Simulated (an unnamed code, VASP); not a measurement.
# MgB2 (P6/mmm) in two plane-wave programs, part 2 of 2

Wanted: the spread between two codes on one cell, functional and k mesh. The cell is taken from a series of runs on this material, whose earlier steps may have relaxed, scaled, displaced or heated it; both programs get it as it stands.

VASP 6.6.1 and the unnamed code.

So far. Step 2 (VASP: single point, HSE06): The run ends at a pressure of 0.85 GPa.

## Step 3: unnamed code: single point, HSE06

Level of this step: the unnamed code beside VASP: Kohn-Sham DFT, plane waves, HSE06 (unnamed code).

The unnamed code runs on its PAW soft_1 files.

The same cell, functional, mesh and smearing now go to the unnamed code.

File input.yaml:

```yaml
crystal:
  lattice:
    - [3.0652712323, -2.89e-08, 0.0]
    - [-1.5326355911, 2.6546027711, 0.0]
    - [0.0, 0.0, 3.4923934746]
  atoms:
    - { symbol: Mg, position: [0.0, 0.0, 0.0] }
    - { symbol: B, position: [0.6666666667, 0.3333333333, 0.5] }
    - { symbol: B, position: [0.3333333333, 0.6666666667, 0.5] }
basis:
  ecutwfc: 420
  xc_grid: 2
hamiltonian:
  xc: hse06
  pseudopotentials: { kind: paw, paw: { folder: soft_1 } }
kpoints:
  mp_grid: { grid: [8, 8, 6] }
scf:
  occupations: { method: fermi_dirac, width: 0.05 }
  max_iter: 150
output:
  forces: true
  stress: true
checkpoint:
  write: "../hse06.run"
  compress: false
  write_wavefunctions: false
  write_every: 100000
```

Run with:

```bash
$ dft run input.yaml --threads 4 --pin off --max-ram 15073MiB --backend cpu --events-out ev --progress --plain --runs-dir out
```

Numbers of over 12 decimals in the logs are rounded to 6 here.

The program printed:

```text
Warning: output.stress: scf.convergence.dr2_threshold = 1e-7 eV (the SCF's general default) is looser than the 3e-10 eV advised for a printed stress (1e-10 eV for each atom of the cell: 3). What an SCF threshold leaves in a stress goes as its square root, and in the free energy as the threshold itself, and one threshold admits the most on a small cell: [figures from the program's tests cut] Set scf.convergence.dr2_threshold to 3e-10 eV or tighter. The threshold is an SCF's pass mark: one that does not reach it within its budget of iterations ends unconverged, or closes short of it on a stop that the run arms, and scf.convergence.dr2_threshold's page says what that costs each kind of run
Warning: output.stress: scf.exx.energy_threshold = 1e-6 eV is looser than the 3e-8 eV advised for a stress under a hybrid functional (1e-8 eV for each atom of the cell: 3). Every SCF of the exchange loop can meet its threshold on dr2 while the loop round them stops early: no threshold on dr2 bounds what that leaves in the stress. Set scf.exx.energy_threshold to 3e-8 eV or tighter. The threshold is the loop's pass mark: a loop that does not reach it within its budget of cycles ends unconverged, and scf.exx.energy_threshold's page has the law
Engine: dft, aarch64-unknown-linux-gnu
Pseudopotentials: kind: paw
Pseudopotential: Mg, paw, valence charge 10, recommended cutoff 420 eV (normal), soft_1/Mg.paw
Pseudopotential: B, paw, valence charge 3, recommended cutoff 420 eV (normal), soft_1/B.paw
Functional definition: HSE06
  parameter a = 0.25
  parameter omega = 0.11/bohr
  exchange = pbe_x - a*pbe_x_sr(omega) + a*exact_x_sr(omega)
  correlation = pbe_c
Crystal: 3 atoms, lattice volume = 28.418 Å³
Basis set: ecut = 420 eV, 563 PW (Γ), exchange–correlation on 48×48×48 points (8 copies of the dense FFT grid, shifted against one another)
Bands: 12, of which v1, the nominal top of the filled ones, is band 8 counted from 1 (7 counted from 0)
Symmetry: 24 space group operations
Space group: P6/mmm (ITA 191), of the structure as read, at distance tolerance 3.1e-5 Å
k-points: 40 of 384
Non-local potential: Mg, projectors of the file, l = 0: 3, l = 1: 2, l = 2: 1
Non-local potential: B, projectors of the file, l = 0: 2, l = 1: 2, l = 2: 1
PAW form: soft (Blöchl's): semilocal exchange-correlation on the pseudo side does not see the compensation charge
PAW frozen core: Mg, regenerated for the run's functional, and the local potential with it (the file was generated under x = pbe(κ = 0.804, μ = 0.219515), c = pbe(β = 0.066725))
PAW frozen core: B, regenerated for the run's functional, and the local potential with it (the file was generated under x = pbe(κ = 0.804, μ = 0.219515), c = pbe(β = 0.066725))
PAW one-centre angular grid: Mg, 110 points (default); XC on 96 Gauss nodes
PAW one-centre angular grid: B, 110 points (default); XC on 64 Gauss nodes
Initial density: superposition of atomic densities (chi_scale 0.1, normalization cell, long waves kept (reshape's long-wave potential 0.00 eV rms))
Initial wavefunctions: pseudopotential atomic-orbital guess
Functional: x = pbe(κ = 0.804, μ = 0.219515), c = pbe(β = 0.066725), warm-up for x = pbe(κ = 0.804, μ = 0.219515) + 0.25 (exact − pbe) at short range (hse, ω = 0.207870 Å⁻¹), c = pbe(β = 0.066725); HSE06 as pw.x's `hse` composes it (authors' and Libxc's form: `xc: wpbeh`)
SCF iter   1: F=—  HF=-2237.055086 eV  |F-HF|=—  |Δ(HF+E_count)|=         —  Δρ=7.87e-2  dr2=2.93e0  ethr=1.00e-1  ⟨swp⟩=4.6  Hψ=1385  notcnv=0
preconditioner: auto → none  [metal: Δε(μ)=0.112 eV  Ē_g=11.886 eV  σ=0.050 eV  W_gap=0.49  n_scr=8 (ndim 8)  ℏωp=19.7 eV  f_vac=0.000  D(μ)=0.82/eV (n_scr^D=2)  sad-step TF]
SCF iter   2: F=—  HF=-2236.416098 eV  |F-HF|=—  |Δ(HF+E_count)|=   6.39e-1  Δρ=4.70e-2  dr2=1.15e0  ethr=1.83e-2  ⟨swp⟩=2.5  Hψ=986  notcnv=0  defer=3
iter 3 solved again at ethr=1.75e-4 eV; its pass at ethr=7.16e-3 eV (dr2=2.80e-2 eV) is discarded
SCF iter   3: F=—  HF=-2236.019943 eV  |F-HF|=—  |Δ(HF+E_count)|=   3.96e-1  Δρ=9.53e-3  dr2=2.76e-2  ethr=1.75e-4  ⟨swp⟩=3.2  Hψ=2312  notcnv=0  defer=8
SCF iter   4: F=—  HF=-2236.012916 eV  |F-HF|=—  |Δ(HF+E_count)|=   7.03e-3  Δρ=1.35e-3  dr2=9.88e-4  ethr=1.73e-4  ⟨swp⟩=3.2  Hψ=1137  notcnv=0  defer=6
SCF iter   5: F=—  HF=-2236.012715 eV  |F-HF|=—  |Δ(HF+E_count)|=   2.00e-4  Δρ=3.24e-4  dr2=5.17e-5  ethr=6.17e-6  ⟨swp⟩=2.6  Hψ=859  notcnv=0  defer=5
SCF iter   6: F=—  HF=-2236.012707 eV  |F-HF|=—  |Δ(HF+E_count)|=   8.18e-6  Δρ=4.33e-5  dr2=5.30e-7  ethr=3.23e-7  ⟨swp⟩=3.1  Hψ=978  notcnv=0  defer=4
SCF iter   7: F=—  HF=-2236.012707 eV  |F-HF|=—  |Δ(HF+E_count)|=   3.79e-9  Δρ=1.19e-5  dr2=4.32e-8  ethr=3.31e-9  ⟨swp⟩=3.6  Hψ=1133  notcnv=0  defer=1
SCF iter   8: F=—  HF=-2236.012707 eV  |F-HF|=—  |Δ(HF+E_count)|=   1.74e-8  Δρ=2.18e-6  dr2=1.62e-9  ethr=2.70e-10  ⟨swp⟩=3.0  Hψ=891  notcnv=0  defer=1
SCF iter   9: F=-2236.012707 eV  HF=-2236.012707 eV  |F-HF|=5.05e-11  |Δ(HF+E_count)|=  4.12e-10  Δρ=4.37e-7  dr2=7.46e-11  ethr=1.01e-11  ⟨swp⟩=3.1  Hψ=1099  notcnv=0  defer=1
SCF 1 converged in 9 iterations: F = -2236.012707 eV  dr2 = 7.46e-11
  greatest PAW one-centre occupation: 1.000 electrons in one spin orbital (limit 2), on the Mg atom at site 0 (counted from 0), in its partial waves of l = 0
Initial density: handed on by an earlier stage of this run
Initial wavefunctions: those handed on with the density
Functional: x = pbe(κ = 0.804, μ = 0.219515) + 0.25 (exact − pbe) at short range (hse, ω = 0.207870 Å⁻¹), c = pbe(β = 0.066725); HSE06 as pw.x's `hse` composes it (authors' and Libxc's form: `xc: wpbeh`)
Exchange kernel: α = 0.2500, screened, ω = 0.2079 Å⁻¹, Wigner–Seitz truncation, v(0) = 1046.5074 eV·Å³, q-mesh 8×8×6, nearest image of the exchange supercell L = 20.95 Å, pair-density grid 12×12×15, without the augmentation charges, whose exchange is taken in its separable form by FFT convolution over the k-point mesh (sized by the pseudopotential files, 18×18×24 at the most), smooth part of the exact exchange by density-matrix convolution
Frozen-core exchange: fock
[...]
SCF iter   1: F=—  HF=-2236.493266 eV  |F-HF|=—  |Δ(HF+E_count)|=         —  Δρ=6.37e-3  dr2=7.95e-3  ethr=4.63e-5  ⟨swp⟩=4.5  Hψ=2457  notcnv=0
preconditioner: auto → none  [metal: Δε(μ)=0.077 eV  Ē_g=12.879 eV  σ=0.050 eV  W_gap=0.36  n_scr=8 (ndim 8)  ℏωp=19.7 eV  f_vac=0.000  D(μ)=0.54/eV (n_scr^D=2)]
SCF iter   2: F=—  HF=-2236.489363 eV  |F-HF|=—  |Δ(HF+E_count)|=   3.90e-3  Δρ=2.33e-3  dr2=2.09e-3  ethr=4.52e-5  ⟨swp⟩=2.1  Hψ=810  notcnv=0
SCF iter   3: F=—  HF=-2236.495356 eV  |F-HF|=—  |Δ(HF+E_count)|=   5.99e-3  Δρ=1.60e-3  dr2=7.54e-4  ethr=4.34e-6  ⟨swp⟩=3.2  Hψ=1050  notcnv=0
SCF iter   4: F=—  HF=-2236.495111 eV  |F-HF|=—  |Δ(HF+E_count)|=   2.45e-4  Δρ=2.22e-4  dr2=5.06e-5  ethr=3.78e-6  ⟨swp⟩=3.0  Hψ=972  notcnv=0
SCF iter   5: F=—  HF=-2236.495321 eV  |F-HF|=—  |Δ(HF+E_count)|=   2.09e-4  Δρ=2.76e-4  dr2=2.09e-5  ethr=4.02e-8  ⟨swp⟩=4.0  Hψ=1215  notcnv=0
SCF iter   6: F=-2236.495314 eV  HF=-2236.495314 eV  |F-HF|=2.71e-7  |Δ(HF+E_count)|=   6.60e-6  Δρ=2.34e-5  dr2=3.43e-6  ethr=4.02e-8  ⟨swp⟩=3.0  Hψ=970  notcnv=0
SCF 2 stopped early in 6 iterations: F = -2236.495314 eV  dr2 = 3.43e-6
hybrid outer 1: dexx = +7.327e-3 eV, tail = 2.76e-5 eV
Exchange kernel: α = 0.2500, screened, ω = 0.2079 Å⁻¹, Wigner–Seitz truncation, v(0) = 1046.5074 eV·Å³, q-mesh 8×8×6, nearest image of the exchange supercell L = 20.95 Å, pair-density grid 12×12×15, without the augmentation charges, whose exchange is taken in its separable form by FFT convolution over the k-point mesh (sized by the pseudopotential files, 18×18×24 at the most), smooth part of the exact exchange by density-matrix convolution
Frozen-core exchange: fock
SCF iter   1: F=—  HF=-2236.495221 eV  |F-HF|=—  |Δ(HF+E_count)|=         —  Δρ=4.42e-5  dr2=6.13e-7  ethr=8.64e-7  ⟨swp⟩=4.0  Hψ=1144  notcnv=0
preconditioner: auto → none  [insulator: Δε(μ)=0.129 eV  Ē_g=12.875 eV  σ=0.050 eV  W_gap=0.55  n_scr=8 (ndim 8)  ℏωp=19.7 eV  f_vac=0.000  D(μ)=0.45/eV (n_scr^D=0)]
SCF iter   2: F=—  HF=-2236.495221 eV  |F-HF|=—  |Δ(HF+E_count)|=   1.52e-7  Δρ=1.19e-5  dr2=6.48e-8  ethr=3.38e-9  ⟨swp⟩=3.6  Hψ=1168  notcnv=0
SCF iter   3: F=—  HF=-2236.495221 eV  |F-HF|=—  |Δ(HF+E_count)|=   2.47e-7  Δρ=7.80e-6  dr2=1.80e-8  ethr=1.01e-10  ⟨swp⟩=4.1  Hψ=1473  notcnv=0  defer=3
SCF iter   4: F=-2236.495221 eV  HF=-2236.495221 eV  |F-HF|=2.73e-10  |Δ(HF+E_count)|=   5.06e-9  Δρ=1.24e-6  dr2=1.76e-9  ethr=8.75e-11  ⟨swp⟩=3.0  Hψ=921  notcnv=0
SCF 3 converged in 4 iterations: F = -2236.495221 eV  dr2 = 1.76e-9
  Residual-converged pass: ⟨swp⟩=2.5  Hψ=822  notcnv=0  max |occ|·‖R‖ = 2.3e-6 eV (tolerance 2.4e-6 eV)  dr2=1.75e-9  dr2_onsite=5.87e-11  max |Δocc| = 3.9e-12
hybrid outer 2: dexx = +2.681e-7 eV, tail = 1.54e-8 eV, Δε = 2.79e-3 eV (about 1.33e-4 eV left of the loop's levels)
hybrid SCF converged: 2 outer / 10 inner (+9 warm-up), last move |dexx| = 2.68e-7 eV, tail = 1.54e-8 eV
Stability not checked: this state was not tested for a lower state beside it, because the functional holds exact exchange (a hybrid, or Hartree-Fock), whose exchange loop this test does not read (fock_operator; see scf.lower_state_search)
Free energy (F): -2236.495221 eV
Frozen-core exchange: fock
Harris-Foulkes:  -2236.495221 eV  (|F-HF|=2.73e-10)
Internal energy: -2236.491127 eV  (E = F + TS)
E sigma→0 (E₀):  -2236.493174 eV
Entropy (-TS):   -0.004094 eV (-1.365 meV/atom)
Fermi energy:    9.292639 eV
--- Per-component energies (eV) ---
  E_band       = -330.952568
  E_kinetic    = 169.733240
  E_local      = -1598.476962  (includes V_loc(G=0)·N_el)
  E_nonlocal   = 209.696189
  E_hartree    = 544.613833
  E_xc         = -76.484137
  E_vxc        = -91.584653  (∫ρ·V_xc dr)
  E_exx        = -61.951740  (= α·E_x^exact, valence–valence)
  E_paw        = -411.441358  (= ΣΔE_a)
  E_vpaw       = 14.354918  (= ΣTr[D̂ρ^β])
  E_aug_tail   = -0.000162  (compensation charges beyond the density's cutoff)
  E_ewald      = -1012.120038
  E_core_change = -0.059994  (= ΣΔE_core)
  E_smearing   = -0.004094  (= −TS)
  E_closure    = 0.000000  (closes the sum)
  Σ components = -2236.495221   (vs F -2236.495221, Δ=0.00e0)
--- Forces (eV/Å), atoms counted from 1 ---
  atom   1  Mg     0.00000000     0.00000000     0.00000000
  atom   2  B      0.00000000    -0.00000000     0.00000000
  atom   3  B     -0.00000000     0.00000000     0.00000000
  max |Σ_I F_I| component: 5.55e-17 eV/Å
--- Stress (GPa, compression-positive) ---
        1.762464       0.000000       0.000000
       -0.000000       1.762464       0.000000
        0.000000       0.000000      -0.628362
  P = ⅓ Tr σ = 0.9655 GPa (9.655 kbar)
--- Band table (eV; the first three rows and the last of 40) ---
  k-point 0: bands = ["-71.2356", "-36.1283", "-36.1283", "-36.1121", "-4.9750", "5.8900", "9.4391", "9.4391", "11.4306", "16.4189"]
  k-point 1: bands = ["-71.2355", "-36.1282", "-36.1282", "-36.1144", "-4.7087", "4.1918", "9.5434", "9.5434", "13.7055", "16.5027"]
  k-point 2: bands = ["-71.2354", "-36.1279", "-36.1279", "-36.1189", "-4.0232", "1.8536", "9.7656", "9.7656", "16.6838", "16.6838"]
  k-point 39: bands = ["-71.2309", "-36.1620", "-36.1506", "-36.1125", "1.2310", "1.8895", "3.9500", "6.2366", "7.7398", "13.9340"]
  guard bands above this table: 2 of the run's 12 bands. The solve was not asked for them (output.publish_guard_bands: true or output.eigenvalues: true publishes all)
```

Run time: 6.2 s. Hardware: 4 threads of Arm Neoverse V2, shared host; peak memory 1.1 GiB.

In the SCF lines HF is the Harris–Foulkes energy and dr2 the Hartree energy of the density residual, in eV; the loop may stop once dr2 is under the threshold and the program's other checks hold. Hψ counts applications of the Hamiltonian.

The run ends at a pressure of 0.97 GPa.

## Step 4: Differences

Known differences besides the potentials themselves: exact exchange at q = 0 is treated differently, which shows on coarse meshes; VASP keeps PBE cores, the unnamed code makes them for the functional; the data sets hold 16 valence electrons in the unnamed code (on its PAW soft_1 files) and 8 in VASP; VASP takes a coarser grid for exact exchange (PRECFOCK = Fast). Total energies have different zeros and are not compared.

Both answers:

| quantity | unnamed code | VASP | difference |
| --- | --- | --- | --- |
| pressure (GPa) | 0.97 | 0.85 | +0.11 |

## Step 5: Summary of results

- difference in pressure (single point, HSE06): 0.11 GPa

In words: The difference in pressure is 0.11 GPa (single point, HSE06), within the 1 GPa picked in this series as the mark of a large difference. The data sets hold unlike numbers of valence electrons (16 in the unnamed code and 8 in VASP), so part of the differences may come from the potentials. How closely two codes agree says nothing of how well the functional describes the real material.

[Lines on the potential files, build, host, timing and source positions are cut from VASP's logs without a mark.]

[Logs are printed without paths, hosts, clocks, repeated set-up lines and the standing remarks that a program may print on its own settings, such as how far it seeks lower states.]

[Hosts, paths, dates, database ids (printed as entryN), source tags and the programs' standing remarks are cut or masked in the printed files.]

[VASP runs that did not converge can be left out without a line of their own.]
